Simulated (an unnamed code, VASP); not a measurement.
# Cross-check of BaZrO3 between VASP and the unnamed code

One calculation is typed for both programs; each brings its own data sets and cutoff. How far apart do they land? The cell is taken from a series of VASP runs on this material, whose earlier steps may have relaxed, scaled or displaced it; both programs get it as it stands.

Main program and level: unnamed code; plane waves, with VASP 6.6.1 beside it; relaxation of cell and atoms at PBEsol with D3(BJ) and relaxation of cell and atoms at r2SCAN.

## (1) The structure

Symmetry: Pm-3m, No. 221, cubic system. Conventional cell: a = 4.191 Å, b = 4.191 Å, c = 4.191 Å, α = 90.00°, β = 90.00°, γ = 90.00°. Nearest to Ba lie 12 O at 2.96 Å. Nearest to Zr lie 6 O at 2.10 Å. Nearest to O lie 2 Zr at 2.10 Å and 4 Ba at 2.96 Å. Farther neighbours and most contacts between anions are not listed.

Coordinates:

```cif
data_structure
_symmetry_space_group_name_H-M 'Pm-3m'
_symmetry_Int_Tables_number 221
_cell_length_a 4.1913
_cell_length_b 4.1913
_cell_length_c 4.1913
_cell_angle_alpha 90.000
_cell_angle_beta 90.000
_cell_angle_gamma 90.000
_cell_volume 73.63
loop_
_atom_site_label
_atom_site_type_symbol
_atom_site_symmetry_multiplicity
_atom_site_Wyckoff_symbol
_atom_site_fract_x
_atom_site_fract_y
_atom_site_fract_z
_atom_site_occupancy
Ba1 Ba 1 a 0.00000 0.00000 0.00000 1
Zr1 Zr 1 b 0.50000 0.50000 0.50000 1
O1 O 3 c 0.50000 0.50000 0.00000 1
```

## (2) VASP: relaxation of cell and atoms, PBEsol with D3(BJ)

The relaxed volume is the usual yardstick between codes: its relative difference is about their pressure difference at one cell divided by the bulk modulus.

Lines of VASP's logs that name or quote its potential files are left out.

Contents of INCAR:

```
SYSTEM = BaZrO3
PREC = Accurate
ENCUT = 520
EDIFF = 1E-07
NELM = 100
ISMEAR = 0
SIGMA = 0.03
LREAL = .FALSE.
ALGO = Normal
GGA = PS
IVDW = 12
NBANDS = 26
LORBIT = 11
LWAVE = .FALSE.
LCHARG = .FALSE.
KPAR = 4
IBRION = 2
NSW = 50
ISIF = 3
EDIFFG = -0.002
```

Contents of POSCAR:

```
BaZrO3
1.0
    4.1913400000      0.0000000000      0.0000000000
    0.0000000000      4.1913400000      0.0000000000
    0.0000000000      0.0000000000      4.1913400000
Ba Zr O
1 1 3
Direct
    0.0000000000      0.0000000000      0.0000000000
    0.5000000000      0.5000000000      0.5000000000
    0.5000000000      0.5000000000      0.0000000000
    0.5000000000      0.0000000000      0.5000000000
    0.0000000000      0.5000000000      0.5000000000
```

Contents of KPOINTS:

```
Automatic mesh
0
Gamma
6 6 6
0 0 0
```

The projector-augmented-wave data sets are Ba_sv, Zr_sv and O (PBE family, release 64).

The run is started by

```sh
> mpirun -np 4 vasp_std
```

Numbers of over 12 decimals in the logs are rounded to 6 here.

The log of the run:

```text
[banner, memory and clock lines left out]
running    4 mpi-ranks, on    1 nodes
 distrk:  each k-point on    1 cores,    4 groups
 distr:  one band on    1 cores,    1 groups

 POSCAR found type information on POSCAR BaZrO
 POSCAR found :  3 types and       5 ions
|                                                                             |
|               ----> ADVICE to this user running VASP <----                  |
|                                                                             |
|     You enforced a specific xc type in the INCAR file but a different       |
|     [... a line on the potential file left out ...]
|     I HOPE YOU KNOW WHAT YOU ARE DOING!                                     |
|                                                                             |

 LDA part: xc-table for (Slater+PW92), standard interpolation
 POSCAR, INCAR and KPOINTS ok, starting setup
 FFT: planning ... GRIDC
 FFT: planning ... GRID_SOFT
 FFT: planning ... GRID
 WAVECAR not read
 entering main loop
       N       E                     dE             d eps       ncg     rms          rms(c)
DAV:   1     0.320850158612E+03    0.32085E+03   -0.22206E+04  1040   0.152E+03
DAV:   2    -0.294955655578E+02   -0.35035E+03   -0.34236E+03  1292   0.370E+02
DAV:   3    -0.499556435607E+02   -0.20460E+02   -0.20407E+02  1646   0.866E+01
DAV:   4    -0.504921267022E+02   -0.53648E+00   -0.53587E+00  1438   0.112E+01
DAV:   5    -0.505036428165E+02   -0.11516E-01   -0.11515E-01  1484   0.127E+00    0.291E+01
DAV:   6    -0.437756563191E+02    0.67280E+01   -0.37239E+01  1272   0.388E+01    0.134E+01
DAV:   7    -0.436683885742E+02    0.10727E+00   -0.28765E+00  1474   0.953E+00    0.803E+00
DAV:   8    -0.436261151974E+02    0.42273E-01   -0.32925E-01  1324   0.448E+00    0.678E-01
DAV:   9    -0.436220926922E+02    0.40225E-02   -0.54495E-02  1462   0.135E+00    0.497E-01
DAV:  10    -0.436228177716E+02   -0.72508E-03   -0.14399E-02  1400   0.102E+00    0.253E-01
DAV:  11    -0.436224151823E+02    0.40259E-03   -0.21101E-03  1296   0.396E-01    0.290E-02
DAV:  12    -0.436224360799E+02   -0.20898E-04   -0.12510E-04  1418   0.783E-02    0.341E-02
DAV:  13    -0.436224339586E+02    0.21213E-05   -0.10972E-05  1468   0.239E-02    0.467E-03
DAV:  14    -0.436224339765E+02   -0.17918E-07   -0.14047E-06  1256   0.928E-03    0.287E-03
DAV:  15    -0.436224339194E+02    0.57147E-07   -0.16159E-07  1068   0.360E-03
   1 F= -.44885029E+02 E0= -.44885029E+02  d E =-.448850E+02
 curvature:   0.00 expect dE= 0.000E+00 dE for cont linesearch  0.000E+00
 trial: gam= 0.00000 g(F)=  0.000E+00 g(S)=  0.535E-01 ort = 0.000E+00 (trialstep = 0.100E+01)
 search vector abs. value=  0.535E-01
 bond charge predicted
       N       E                     dE             d eps       ncg     rms          rms(c)
DAV:   1    -0.439385427017E+02   -0.31611E+00   -0.11648E+01  1094   0.275E+01    0.682E+00
DAV:   2    -0.436250373142E+02    0.31351E+00   -0.13168E+00  1094   0.727E+00    0.250E+00
DAV:   3    -0.435625998348E+02    0.62437E-01   -0.19027E-01  1446   0.334E+00    0.542E-01
DAV:   4    -0.435598897882E+02    0.27100E-02   -0.47177E-02  1630   0.107E+00    0.500E-01
DAV:   5    -0.435619923892E+02   -0.21026E-02   -0.23095E-03  1530   0.282E-01    0.240E-01
DAV:   6    -0.435634102789E+02   -0.14179E-02   -0.32492E-03  1628   0.274E-01    0.550E-02
DAV:   7    -0.435634913250E+02   -0.81046E-04   -0.14691E-04  1376   0.739E-02    0.194E-02
DAV:   8    -0.435635046125E+02   -0.13288E-04   -0.35397E-05  1514   0.343E-02    0.440E-03
DAV:   9    -0.435635045017E+02    0.11081E-06   -0.17777E-06  1370   0.685E-03    0.289E-03
DAV:  10    -0.435635045519E+02   -0.50191E-07   -0.45642E-07  1318   0.522E-03
   2 F= -.44879373E+02 E0= -.44879373E+02  d E =0.565569E-02
 trial-energy change:    0.005656  1 .order    0.006564   -0.053506    0.066633
 step:   0.4566(harm=  0.4454)  dis= 0.00000  next Energy=   -44.897331 (dE=-0.123E-01)
 bond charge predicted
       N       E                     dE             d eps       ncg     rms          rms(c)
DAV:   1    -0.437189422908E+02   -0.15544E+00   -0.33967E+00  1090   0.149E+01    0.365E+00
DAV:   2    -0.436303063648E+02    0.88636E-01   -0.40036E-01  1156   0.398E+00    0.138E+00
DAV:   3    -0.436109463370E+02    0.19360E-01   -0.53936E-02  1386   0.178E+00    0.318E-01
DAV:   4    -0.436098288421E+02    0.11175E-02   -0.17925E-02  1572   0.662E-01    0.266E-01
DAV:   5    -0.436103818450E+02   -0.55300E-03   -0.70580E-04  1406   0.156E-01    0.144E-01
DAV:   6    -0.436108326660E+02   -0.45082E-03   -0.11675E-03  1672   0.172E-01    0.254E-02
DAV:   7    -0.436108460932E+02   -0.13427E-04   -0.68742E-05  1332   0.486E-02    0.148E-02
DAV:   8    -0.436108464611E+02   -0.36793E-06   -0.16548E-05  1356   0.251E-02    0.313E-03
DAV:   9    -0.436108463976E+02    0.63542E-07   -0.14299E-06  1404   0.673E-03    0.132E-03
DAV:  10    -0.436108463594E+02    0.38247E-07   -0.11149E-07   720   0.254E-03
   3 F= -.44897434E+02 E0= -.44897434E+02  d E =-.124048E-01
 curvature:  -0.22 expect dE=-0.184E-06 dE for cont linesearch -0.184E-06
 trial: gam=-0.00391 g(F)=  0.110E-63 g(S)=  0.826E-06 ort = 0.210E-03 (trialstep = 0.891E+00)
 search vector abs. value=  0.113E-09
 reached required accuracy - stopping structural energy minimisation
```

OUTCAR, selected parts (step 2):

```text
ion  position               nearest neighbor table
   1  0.000  0.000  0.000-   3 2.96   4 2.96   5 2.96   4 2.96   5 2.96   3 2.96   5 2.96   5 2.96
                             3 2.96   4 2.96   4 2.96   3 2.96   2 3.63   2 3.63   2 3.63   2 3.63
   2  0.500  0.500  0.500-   3 2.10   4 2.10   5 2.10   3 2.10   4 2.10   5 2.10   1 3.63   1 3.63
                             1 3.63   1 3.63   1 3.63   1 3.63   1 3.63   1 3.63
   3  0.500  0.500  0.000-   2 2.10   2 2.10   1 2.96   1 2.96   1 2.96   1 2.96
   4  0.500  0.000  0.500-   2 2.10   2 2.10   1 2.96   1 2.96   1 2.96   1 2.96
   5  0.000  0.500  0.500-   2 2.10   2 2.10   1 2.96   1 2.96   1 2.96   1 2.96

  LATTYP: Found a simple cubic cell.
 ALAT       =     4.1913400000

 Subroutine GETGRP returns: Found 48 space group operations
 (whereof 48 operations were pure point group operations)

The static configuration has the point symmetry O_h .

 Found     20 irreducible k-points:

   k-points           NKPTS =     20   k-points in BZ     NKDIM =     20   number of bands    NBANDS=     26

   dimension x,y,z NGX =    32 NGY =   32 NGZ =   32
   dimension x,y,z NGXF=    64 NGYF=   64 NGZF=   64

   ENCUT  =  520.0 eV  38.22 Ry    6.18 a.u.   7.79  7.79  7.79*2*pi/ulx,y,z

   NELECT =      40.0000    total number of electrons

 k-points in reciprocal lattice and weights: Automatic mesh
   0.00000000  0.00000000  0.00000000       0.005
   0.16666667  0.00000000  0.00000000       0.028
   0.33333333  0.00000000  0.00000000       0.028
   0.50000000  0.00000000  0.00000000       0.014
   0.16666667  0.16666667  0.00000000       0.056
   0.33333333  0.16666667  0.00000000       0.111
   0.50000000  0.16666667  0.00000000       0.056
   0.33333333  0.33333333  0.00000000       0.056
   0.50000000  0.33333333  0.00000000       0.056
[...]
0.50000000  0.50000000  0.33333333       0.028
   0.50000000  0.50000000  0.50000000       0.005

 Edisp (eV)   -1.31587

 average (electrostatic) potential at core
       1 -33.2944       2 -77.6602       3 -69.2314       4 -69.2314       5 -69.2314

 E-fermi :   3.9624

 k-point     1 :       0.0000    0.0000    0.0000
  band No.  band energies     occupation
    ...
     16       2.7358      2.00000
     17       2.7358      2.00000
     18       3.5664      2.00000
     19       3.5664      2.00000
     20       3.5664      2.00000
     21       6.9061      0.00000
     22       6.9061      0.00000
     23       6.9061      0.00000
     24       8.3269      0.00000
     25       8.3269      0.00000
    ...

 k-point     2 :       0.1667    0.0000    0.0000
  band No.  band energies     occupation
    ...
     16       2.4770      2.00000
     17       2.5226      2.00000
     18       2.8808      2.00000
     19       3.4807      2.00000
     20       3.4807      2.00000
     21       7.0082      0.00000
     22       7.5448      0.00000
     23       7.5448      0.00000
     24       8.7818      0.00000
     25       8.7933      0.00000
    ...

 k-point     3 :       0.3333    0.0000    0.0000
  band No.  band energies     occupation
    ...
     16       2.1116      2.00000
     17       2.1497      2.00000
     18       2.1557      2.00000
     19       3.3769      2.00000
     20       3.3769      2.00000
     21       7.2420      0.00000
     22       8.8250      0.00000
     23       8.8250      0.00000
     24       9.7021      0.00000
     25       9.8405      0.00000
    ...

 Edisp (eV)   -1.28659

  Total      -0.00534    -0.00534    -0.00534    -0.00000    -0.00000     0.00000
  in kB      -0.11834    -0.11834    -0.11834    -0.00000    -0.00000     0.00000
  external pressure =       -0.12 kB  Pullay stress =        0.00 kB

  energy-cutoff  :      520.00
  volume of cell :       72.32
      direct lattice vectors                 reciprocal lattice vectors
     4.166234140 -0.000000000 -0.000000000     0.240024916  0.000000000  0.000000000
    -0.000000000  4.166234140 -0.000000000     0.000000000  0.240024916  0.000000000
    -0.000000000 -0.000000000  4.166234140     0.000000000  0.000000000  0.240024916

 POSITION                                       TOTAL-FORCE (eV/Angst)
 -----------------------------------------------------------------------------------
      0.00000      0.00000      0.00000        -0.000000     -0.000000      0.000000
      2.08312      2.08312      2.08312         0.000000     -0.000000      0.000000
      2.08312      2.08312     -0.00000        -0.000000     -0.000000      0.000000
      2.08312     -0.00000      2.08312        -0.000000      0.000000      0.000000
     -0.00000      2.08312      2.08312         0.000000     -0.000000      0.000000
 -----------------------------------------------------------------------------------
    total drift:                                0.000000     -0.000000     -0.000000

  FREE ENERGIE OF THE ION-ELECTRON SYSTEM (eV)
  ---------------------------------------------------
  free  energy   TOTEN  =       -44.8974336627 eV

  energy  without entropy=      -44.8974336627  energy(sigma->0) =      -44.89743366

 reached required accuracy - stopping structural energy minimisation

 total charge
# of ion       s       p       d       tot
------------------------------------------
    1        1.998   5.618   0.285   7.901
    2        2.208   6.094   1.471   9.772
    3        1.557   3.474   0.000   5.032
    4        1.557   3.474   0.000   5.032
    5        1.557   3.474   0.000   5.032
--------------------------------------------------
tot          8.878  22.134   1.756  32.768

[... 3 further parts left out ...]
```

The gap is read on the k-mesh alone, so it is an upper bound where the band edges lie off the mesh. Harder data sets than Ba_sv exist (the GW ones), and pressures, volumes and forces can shift noticeably with them. The PAW data sets were made with PBE, which is usual practice but a small mismatch for other functionals. The run keeps the 48 symmetry operations of its start, so it cannot find a distortion of lower symmetry.

[end of part 1 of 2]

[Lines on the potential files, build, host, timing and source positions are cut from VASP's logs without a mark.]

[Logs are printed without paths, hosts, clocks, repeated set-up lines and the standing remarks that a program may print on its own settings, such as how far it seeks lower states.]

[Hosts, paths, dates, database ids (printed as entryN), source tags and the programs' standing remarks are cut or masked in the printed files.]
